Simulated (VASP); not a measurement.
# Zn16CO15 (a cell with a defect) in VASP: notebook

Runs on Zn16CO15 (a cell with a defect). Level: PBE. Tasks: single point.

Program: VASP 6.6.1. These are calculated values, not measurements. Logs are shortened: lines on timing, memory, paths and dates and some standing lists are left out, and cuts for length are marked.

**1. The cell of the first run**

The cell holds a defect, 32 atoms: a = 6.560 Å, b = 6.560 Å, c = 10.588 Å, α = 90.00°, β = 90.00°, γ = 120.00°.

**2. Single point, PBE**

INCAR

```
SYSTEM = Zn16CO15
ALGO = Normal ; EDIFF = 1E-6
ENCUT = 520 ; GGA = PE
GGA_COMPAT = .False. ; ISIF = 2
ISMEAR = -1 ; LASPH = .True.
LCHARG = .False. ; LREAL = Auto
LWAVE = .False. ; NBANDS = 165
NELECT = 288.0 ; NELM = 120
PREC = Accurate ; SIGMA = 0.01
```

KPOINTS

```
Automatic mesh
0
Gamma
  1 1 1
  0.25 0.25 0.25
```

POSCAR

```
Zn16CO15
1.0
    6.5598299816      0.0000000000      0.0000000000
   -3.2799149908      5.6809794086      0.0000000000
    0.0000000000      0.0000000000     10.5880969600
Zn O C
16 15 1
Direct
    0.3294299782      0.1630933686      0.2536503454
    0.1658589824      0.3394199886     -0.0042578858
    0.3375260988      0.1676531057      0.7491248077
    0.1730390219      0.3515124775      0.4976176277
    0.3372325294      0.6653620229      0.2609352985
    0.1647124259      0.8355785941     -0.0036093000
    0.3325668641      0.6664956412      0.7340291830
    0.1672957217      0.8314965312      0.4958092744
    0.8390065283      0.1630361570      0.2544707171
    0.6646497300      0.3359259115      0.0053087551
    0.8327163763      0.1657275259      0.7488217543
    0.6661163802      0.3334018580      0.4934987472
    0.8382584390      0.6714750389      0.2534991669
    0.6608192957      0.8344171875     -0.0044156242
    0.8325363595      0.6628889585      0.7488316031
    0.6462134590      0.8251014316      0.4965853382
    0.3302716587      0.1696433763      0.4414393278
    0.1664031093      0.3295896206      0.1815461097
    0.3366194494      0.1712883731      0.9401856352
    0.1634399758      0.3259933328      0.6998151261
    0.1644440278      0.8365336400      0.1823223206
    0.3307731556      0.6693742651      0.9336175086
    0.1624590033      0.8380962288      0.6982236441
    0.8342981516      0.1642129769      0.4423449122
    0.6679558156      0.3332117151      0.1929651690
    0.8298181431      0.1706041898      0.9398870447
    0.6671373096      0.3330568360      0.6892687230
    0.8294912713      0.6693505511      0.4412775130
    0.6725484390      0.8357253887      0.1813853843
    0.8291298284      0.6639644474      0.9400268020
    0.6727884801      0.8353761040      0.6991889323
    0.3262619957      0.6707027427      0.4427930510
```

Potentials or basis: VASP PAW PBE potentials, release 64 (Zn, O, C).

The run is started by

```
cat potpaw_PBE.64/Zn/POTCAR potpaw_PBE.64/O/POTCAR potpaw_PBE.64/C/POTCAR > POTCAR
mpirun -np 1 vasp_std > vasp.out
```

OUTCAR:

```text
SYSTEM = Zn16CO15
   EDIFF = 1E-6
   ENCUT = 520
   GGA = PE
   ISIF = 2
   ISMEAR = -1
   LASPH = .True.
   LREAL = Auto
   NELECT = 288.0
   NELM = 120
   PREC = Accurate

 ion  position               nearest neighbor table
   1  0.329  0.163  0.254-  17 1.99  21 2.00  18 2.02  25 2.03
   2  0.166  0.339  0.996-  18 1.97  22 1.99  26 2.00  19 2.01
   3  0.338  0.168  0.749-  23 1.95  20 1.96  27 1.98  19 2.02
   4  0.173  0.352  0.498-  32 1.90  24 2.01  17 2.02  20 2.15
   5  0.337  0.665  0.261-  32 1.93  29 2.08  18 2.08  21 2.12
   6  0.165  0.836  0.996-  21 1.97  30 2.00  19 2.00  22 2.00
[... 24 lines left out ...]
  31  0.673  0.835  0.699-  11 1.95  15 1.96   7 1.97  16 2.15
  32  0.326  0.671  0.443-   8 1.90   4 1.90  16 1.91   5 1.93

  LATTYP: Found a hexagonal cell.
 ALAT       =     6.5598299816
 C/A-ratio  =     1.6140810036

  Lattice vectors:

 A1 = (   6.5598299816,   0.0000000000,   0.0000000000)
 A2 = (  -3.2799149908,   5.6809794086,   0.0000000000)
 A3 = (   0.0000000000,   0.0000000000,  10.5880969600)

Analysis of symmetry for initial positions (statically):
=====================================================================
 Subroutine PRICEL returns:
 Original cell was already a primitive cell.

 Routine SETGRP: Setting up the symmetry group for a
 hexagonal supercell.

 Subroutine GETGRP returns: Found  1 space group operations
 (whereof  1 operations were pure point group operations)
 out of a pool of 24 trial point group operations.

The static configuration has the point symmetry C_1 .

Analysis of symmetry for dynamics (positions and initial velocities):
=====================================================================
 Subroutine PRICEL returns:
 Original cell was already a primitive cell.

 Routine SETGRP: Setting up the symmetry group for a
 hexagonal supercell.

 Subroutine GETGRP returns: Found  1 space group operations
 (whereof  1 operations were pure point group operations)
 out of a pool of 24 trial point group operations.

The dynamic configuration has the point symmetry C_1 .

 Subroutine INISYM returns: Found  1 space group operations
 (whereof  1 operations are pure point group operations),
 and found     1 'primitive' translations

----------------------------------------------------------------------------------------

                                     Primitive cell

  volume of cell :     394.5788

  direct lattice vectors                    reciprocal lattice vectors
     6.559829982  0.000000000  0.000000000     0.152442975  0.088012993  0.000000000
    -3.279914991  5.680979409  0.000000000     0.000000000  0.176025986  0.000000000
     0.000000000  0.000000000 10.588096960     0.000000000  0.000000000  0.094445678

  length of vectors
     6.559829982  6.559829982 10.588096960     0.176025986  0.176025986  0.094445678

  position of ions in fractional coordinates (direct lattice)
     0.329429978  0.163093369  0.253650345
     0.165858982  0.339419989  0.995742114
     0.337526099  0.167653106  0.749124808
     0.173039022  0.351512478  0.497617628
     0.337232529  0.665362023  0.260935299
     0.164712426  0.835578594  0.996390700
[... 24 lines left out ...]
     0.672788480  0.835376104  0.699188932
     0.326261996  0.670702743  0.442793051

  ion indices of the primitive-cell ions
   primitive index   ion index
                 1           1
                 2           2
                 3           3
                 4           4
                 5           5
                 6           6
[... 24 lines left out ...]
                31          31
                32          32

----------------------------------------------------------------------------------------

 KPOINTS: Automatic mesh

Automatic generation of k-mesh.
 Grid dimensions read from file:
 generate k-points for:    1    1    1

 Generating k-lattice:

  Cartesian coordinates                     Fractional coordinates (reciprocal lattice)
     0.152442975  0.088012993  0.000000000     1.000000000  0.000000000  0.000000000
     0.000000000  0.176025986  0.000000000     0.000000000  1.000000000  0.000000000
     0.000000000  0.000000000  0.094445678     0.000000000  0.000000000  1.000000000

  Length of vectors
     0.176025986  0.176025986  0.094445678

  Shift w.r.t. Gamma in fractional coordinates (k-lattice)
     0.250000000  0.250000000  0.250000000

 Subroutine IBZKPT returns following result:
 ===========================================

 Found      6 irreducible k-points:

 Following reciprocal coordinates:
            Coordinates               Weight
  0.250000  0.250000  0.250000      2.000000
 -0.250000  0.500000  0.250000      2.000000
  0.500000  0.250000  0.250000      2.000000
 -0.250000 -0.250000  0.250000      2.000000
  0.250000  0.500000  0.250000      2.000000
  0.500000 -0.250000  0.250000      2.000000
   k-points           NKPTS =      6   k-points in BZ     NKDIM =      6   number of bands    NBANDS=    165
   number of dos      NEDOS =    301   number of ions     NIONS =     32
   total plane-waves  NPLWV = 200000
   dimension x,y,z NGX =    50 NGY =   50 NGZ =   80
   dimension x,y,z NGXF=   100 NGYF=  100 NGZF=  160
   ions per type =              16  15   1
   NGX,Y,Z   is equivalent  to a cutoff of  12.67, 12.67, 12.56 a.u.
   NGXF,Y,Z  is equivalent  to a cutoff of  25.34, 25.34, 25.12 a.u.
 SYSTEM =  Zn16CO15
   PREC   = accura    normal or accurate (medium, high low for compatibility)
   ISTART =      0    job   : 0-new  1-cont  2-samecut
   ICHARG =      2    charge: 1-file 2-atom 10-const
   ISPIN  =      1    spin polarized calculation?
   LNONCOLLINEAR =      F non collinear calculations
   LSORBIT =      F    spin-orbit coupling
   LASPH  =      T    aspherical Exc in radial PAW
   ENCUT  =  520.0 eV  38.22 Ry    6.18 a.u.  12.20 12.20 19.69*2*pi/ulx,y,z
   NELM   =    120;   NELMIN=  2; NELMDL= -5     # of ELM steps
   EDIFF  = 0.1E-05   stopping-criterion for ELM
   LREAL  =      T    real-space projection
   EDIFFG = 0.1E-04   stopping-criterion for IOM
   NSW    =      0    number of steps for IOM
   IBRION =     -1    ionic relax: 0-MD 1-quasi-New 2-CG
   NFREE  =      0    steps in history (QN), initial steepest desc. (CG)
   ISIF   =      2    stress and relaxation
   ISYM   =      2    0-nonsym 1-usesym 2-fastsym
   POTIM  = 0.5000    time-step for ionic-motion
   TEBEG  =    0.0;   TEEND  =   0.0 temperature during run
   PSTRESS=    0.0 pullay stress
   NELECT =     288.0000    total number of electrons
   NUPDOWN=      -1.0000    fix difference up-down
   EMIN   =  10.00;   EMAX   =-10.00  energy-range for DOS
   EFERMI =   0.00;   METHOD = LEGACY
   ISMEAR =    -1;   SIGMA  =   0.01  broadening in eV -4-tet -1-fermi 0-gaus
   EFERMI_NEDOS =   21; number of points for ismear=-14 and -15
   IALGO  =     38    algorithm
   IMIX   =      4    mixing-type and parameters
     AMIX     =   0.40;   BMIX     =  1.00
     AMIX_MAG =   1.60;   BMIX_MAG =  1.00
  volume/ion in A,a.u.               =      12.33        83.21
  Fermi-wavevector in a.u.,A,eV,Ry     =   1.473990  2.785436 29.560635  2.172645
  Thomas-Fermi vector in A             =   2.588816
   LORBIT       =      0    0 simple, 1 ext, 2 COOP (PROOUT), +10 PAW based schemes
   GGA     = PE    functional components
   LHFCALC =     F    Hartree Fock is set to
   AEXX    =    0.0000 exact exchange contribution
   IVDW    =     0    specifies the selected vdW correction
   LEPSILON=     F    determine dielectric tensor
   LRPA    =     F    only Hartree local field effects (RPA)
 non-spin polarized calculation
  energy-cutoff  :      520.00
  volume of cell :      394.58
 maximum number of plane-waves:     10629
 NGX is ok and might be reduce to    50
   NGX = 25   NGY = 25   NGZ = 39

 number of electron     288.0000026 magnetization

 Free energy of the ion-electron system (eV)
  ---------------------------------------------------
  ext. energy  EPLUGINS =         0.00000000
  ---------------------------------------------------
  free energy    TOTEN  =      -137.58552359 eV

  energy without entropy =     -137.58552359  energy(sigma->0) =     -137.58552359

 E-fermi :   2.5356     XC(G=0): -10.8468

 val. band max:        2.2893990727   @ k =   0.5000  -0.2500   0.2500
 cond. band min:       4.0055246037   @ k =  -0.2500   0.5000   0.2500
 fundamental gap:      1.7161255309
 Fermi energy:         2.5356353291

 k-point     1 :       0.2500    0.2500    0.2500
  band No.  band energies     occupation
      1     -16.9033      2.00000
      2     -16.7233      2.00000
      3     -16.6449      2.00000
      4     -16.6304      2.00000
      5     -16.4691      2.00000
      6     -16.4498      2.00000
[... 148 lines left out ...]
    155       7.6219      0.00000
    156       7.9238      0.00000

 k-point     2 :      -0.2500    0.5000    0.2500
  band No.  band energies     occupation
      1     -16.9035      2.00000
      2     -16.7233      2.00000
      3     -16.6446      2.00000
      4     -16.6310      2.00000
      5     -16.4702      2.00000
      6     -16.4490      2.00000
[... 148 lines left out ...]
    155       7.6375      0.00000
    156       7.9116      0.00000

 k-point     3 :       0.5000    0.2500    0.2500
  band No.  band energies     occupation
      1     -16.9033      2.00000
      2     -16.7239      2.00000
      3     -16.6441      2.00000
      4     -16.6312      2.00000
      5     -16.4702      2.00000
      6     -16.4496      2.00000
[... 148 lines left out ...]
    155       7.6387      0.00000
    156       7.9150      0.00000

 k-point     4 :      -0.2500   -0.2500    0.2500
  band No.  band energies     occupation
      1     -16.9033      2.00000
      2     -16.7233      2.00000
      3     -16.6446      2.00000
      4     -16.6305      2.00000
      5     -16.4690      2.00000
      6     -16.4501      2.00000
[... 148 lines left out ...]
    155       7.6226      0.00000
    156       7.9205      0.00000

 k-point     5 :       0.2500    0.5000    0.2500
  band No.  band energies     occupation
      1     -16.9035      2.00000
      2     -16.7234      2.00000
      3     -16.6448      2.00000
      4     -16.6307      2.00000
      5     -16.4693      2.00000
      6     -16.4499      2.00000
[... 148 lines left out ...]
    155       7.6383      0.00000
    156       7.9095      0.00000

 k-point     6 :       0.5000   -0.2500    0.2500
  band No.  band energies     occupation
      1     -16.9033      2.00000
      2     -16.7239      2.00000
      3     -16.6446      2.00000
      4     -16.6308      2.00000
      5     -16.4694      2.00000
      6     -16.4503      2.00000
[... 148 lines left out ...]
    155       7.6386      0.00000
    156       7.9168      0.00000
 [bands above 156 left out]

------------------------ aborting loop because EDIFF is reached ----------------------------------------

  FORCE on cell =-STRESS in cart. coord.  units (eV):
  Direction    XX          YY          ZZ          XY          YZ          ZX
  --------------------------------------------------------------------------------------
  -------------------------------------------------------------------------------------
  Total       19.6269478     20.2276744     20.7747432      0.4696867      0.0633167     -0.1144970
  in kB       79.6947368     82.1339726     84.3553317      1.9071512      0.2570960     -0.4649123
  external PRESSURE =      82.0613470 kB  Pullay stress =       0.0000000 kB

 VOLUME and BASIS-vectors are now :
 -----------------------------------------------------------------------------
  energy-cutoff  :      520.00
  volume of cell :      394.58
      direct lattice vectors                 reciprocal lattice vectors
     6.559829982  0.000000000  0.000000000     0.152442975  0.088012993  0.000000000
    -3.279914991  5.680979409  0.000000000     0.000000000  0.176025986  0.000000000
     0.000000000  0.000000000 10.588096960     0.000000000  0.000000000  0.094445678

 POSITION                                       TOTAL-FORCE (eV/Angst)
 -----------------------------------------------------------------------------------
      1.62607      0.92653      2.68567        -0.042443      0.029340      0.010195
     -0.02526      1.92824     10.54301         0.062153     -0.045689     -0.016414
      1.66423      0.95243      7.93181        -0.058110      0.042381      0.004414
     -0.01782      1.99694      5.26882         0.029074     -0.011912     -0.023161
      0.02986      3.77991      2.76281        -0.096018      0.039113      0.019881
     -1.66014      4.74690     10.54988         0.065377     -0.036091      0.002078
[... 24 lines left out ...]
      1.67342      4.74575      7.40308         0.041491     -0.001724     -0.019719
     -0.05962      3.81025      4.68834         0.101148     -0.037132      0.006282
 -----------------------------------------------------------------------------------
    total drift:                                0.004780      0.009063     -0.002686

  FREE ENERGIE OF THE ION-ELECTRON SYSTEM (eV)
  ---------------------------------------------------
  free  energy   TOTEN  =      -137.5855235902 eV

  energy  without entropy=     -137.5855235902  energy(sigma->0) =     -137.58552359
```

It took 21 min on 1 thread of Intel Xeon Platinum 8488C (Sapphire Rapids), shared host; peak memory 0.6 GiB.

What came out:

- Free energy: -137.5855 eV
- Largest force: 0.109 eV/Å

Forces on the atoms (eV/Å):
```
Zn  -0.042  0.029  0.010
Zn   0.062 -0.046 -0.016
Zn  -0.058  0.042  0.004
Zn   0.029 -0.012 -0.023
Zn  -0.096  0.039  0.020
Zn   0.065 -0.036  0.002
Zn  -0.070  0.043  0.001
Zn   0.093 -0.036  0.043
Zn  -0.051  0.036 -0.009
Zn   0.067 -0.039  0.008
Zn  -0.087  0.052 -0.015
Zn   0.043 -0.021  0.001
Zn  -0.056  0.024  0.014
Zn   0.067 -0.029 -0.013
Zn  -0.061  0.031  0.008
Zn   0.012 -0.009  0.001
O   -0.080  0.018  0.028
O   -0.002 -0.033  0.014
O   -0.040  0.016 -0.010
O    0.029 -0.020 -0.040
O    0.064 -0.020 -0.064
O   -0.024  0.019 -0.024
O    0.025 -0.034  0.025
O   -0.024  0.013 -0.011
O    0.042 -0.033 -0.005
O   -0.042  0.018  0.010
O    0.061 -0.038  0.009
O   -0.054  0.043  0.027
O    0.016 -0.004  0.032
O   -0.032  0.022 -0.012
O    0.041 -0.002 -0.020
C    0.101 -0.037  0.006
```

Caveat: the k points lie up to 1.11 Å⁻¹ apart; the cell carries a net charge on a neutralising background, which shifts energy and pressure; the cell is charged against a uniform background, so pressure and absolute levels hang on convention.

**3. Single point, PBE**

INCAR

```
ALGO = Normal ; EDIFF = 1E-6
ENCUT = 520 ; GGA = PE
GGA_COMPAT = F ; ISIF = 2
ISMEAR = -1 ; LASPH = T
LCHARG = T ; LELF = T
LREAL = Auto ; LVHAR = T
LWAVE = F ; NBANDS = 165
NELECT = 288.0 ; NELM = 120
PREC = Accurate ; SIGMA = 0.01
```

KPOINTS is that of step 2.

Edit POSCAR of step 2 so:

```diff
@@ -2,5 +2,5 @@
 1.0
-    6.5598299816      0.0000000000      0.0000000000
-   -3.2799149908      5.6809794086      0.0000000000
-    0.0000000000      0.0000000000     10.5880969600
+    6.5598299833      0.0000000000      0.0000000000
+   -3.2799149917      5.6809794101      0.0000000000
+    0.0000000000      0.0000000000     10.5880969590
 Zn O C
```

Potentials or basis: VASP PAW PBE potentials, release 64 (Zn, O, C).

The run is started by

```
cat potpaw_PBE.64/Zn/POTCAR potpaw_PBE.64/O/POTCAR potpaw_PBE.64/C/POTCAR > POTCAR
mpirun -np 1 vasp_std > vasp.out
```

Run time: 21 min. Hardware: 1 thread of Intel Xeon Platinum 8488C (Sapphire Rapids), shared host; peak memory 0.6 GiB.

The run converged. Its results:

* Free energy: -137.5855 eV
* Largest force: 0.109 eV/Å

Forces on the atoms (eV/Å):
```
Zn  -0.042  0.029  0.010
Zn   0.062 -0.046 -0.016
Zn  -0.058  0.042  0.004
Zn   0.029 -0.012 -0.023
Zn  -0.096  0.039  0.020
Zn   0.065 -0.036  0.002
Zn  -0.070  0.043  0.001
Zn   0.093 -0.036  0.043
Zn  -0.051  0.036 -0.009
Zn   0.067 -0.039  0.008
Zn  -0.087  0.052 -0.015
Zn   0.043 -0.021  0.001
Zn  -0.056  0.024  0.014
Zn   0.067 -0.029 -0.013
Zn  -0.061  0.031  0.008
Zn   0.012 -0.009  0.001
O   -0.080  0.018  0.028
O   -0.002 -0.033  0.014
O   -0.040  0.016 -0.010
O    0.029 -0.020 -0.040
O    0.064 -0.020 -0.064
O   -0.024  0.019 -0.024
O    0.025 -0.034  0.025
O   -0.024  0.013 -0.011
O    0.042 -0.033 -0.005
O   -0.042  0.018  0.010
O    0.061 -0.038  0.009
O   -0.054  0.043  0.027
O    0.016 -0.004  0.032
O   -0.032  0.022 -0.012
O    0.041 -0.002 -0.020
C    0.101 -0.037  0.006
```

Levels at points of the mesh, in eV from the Fermi level:
```tsv
k point	band 141	band 142	band 143	band 144	band 145	band 146	band 147	band 148
(0.25, 0.25, 0.25)	-2.18	-0.75	-0.49	-0.26	1.48	2.40	2.69	2.82
```

Caveat: the k points lie up to 1.11 Å⁻¹ apart; the cell carries a net charge on a neutralising background, which shifts energy and pressure; the cell is charged against a uniform background, so pressure and absolute levels hang on convention.
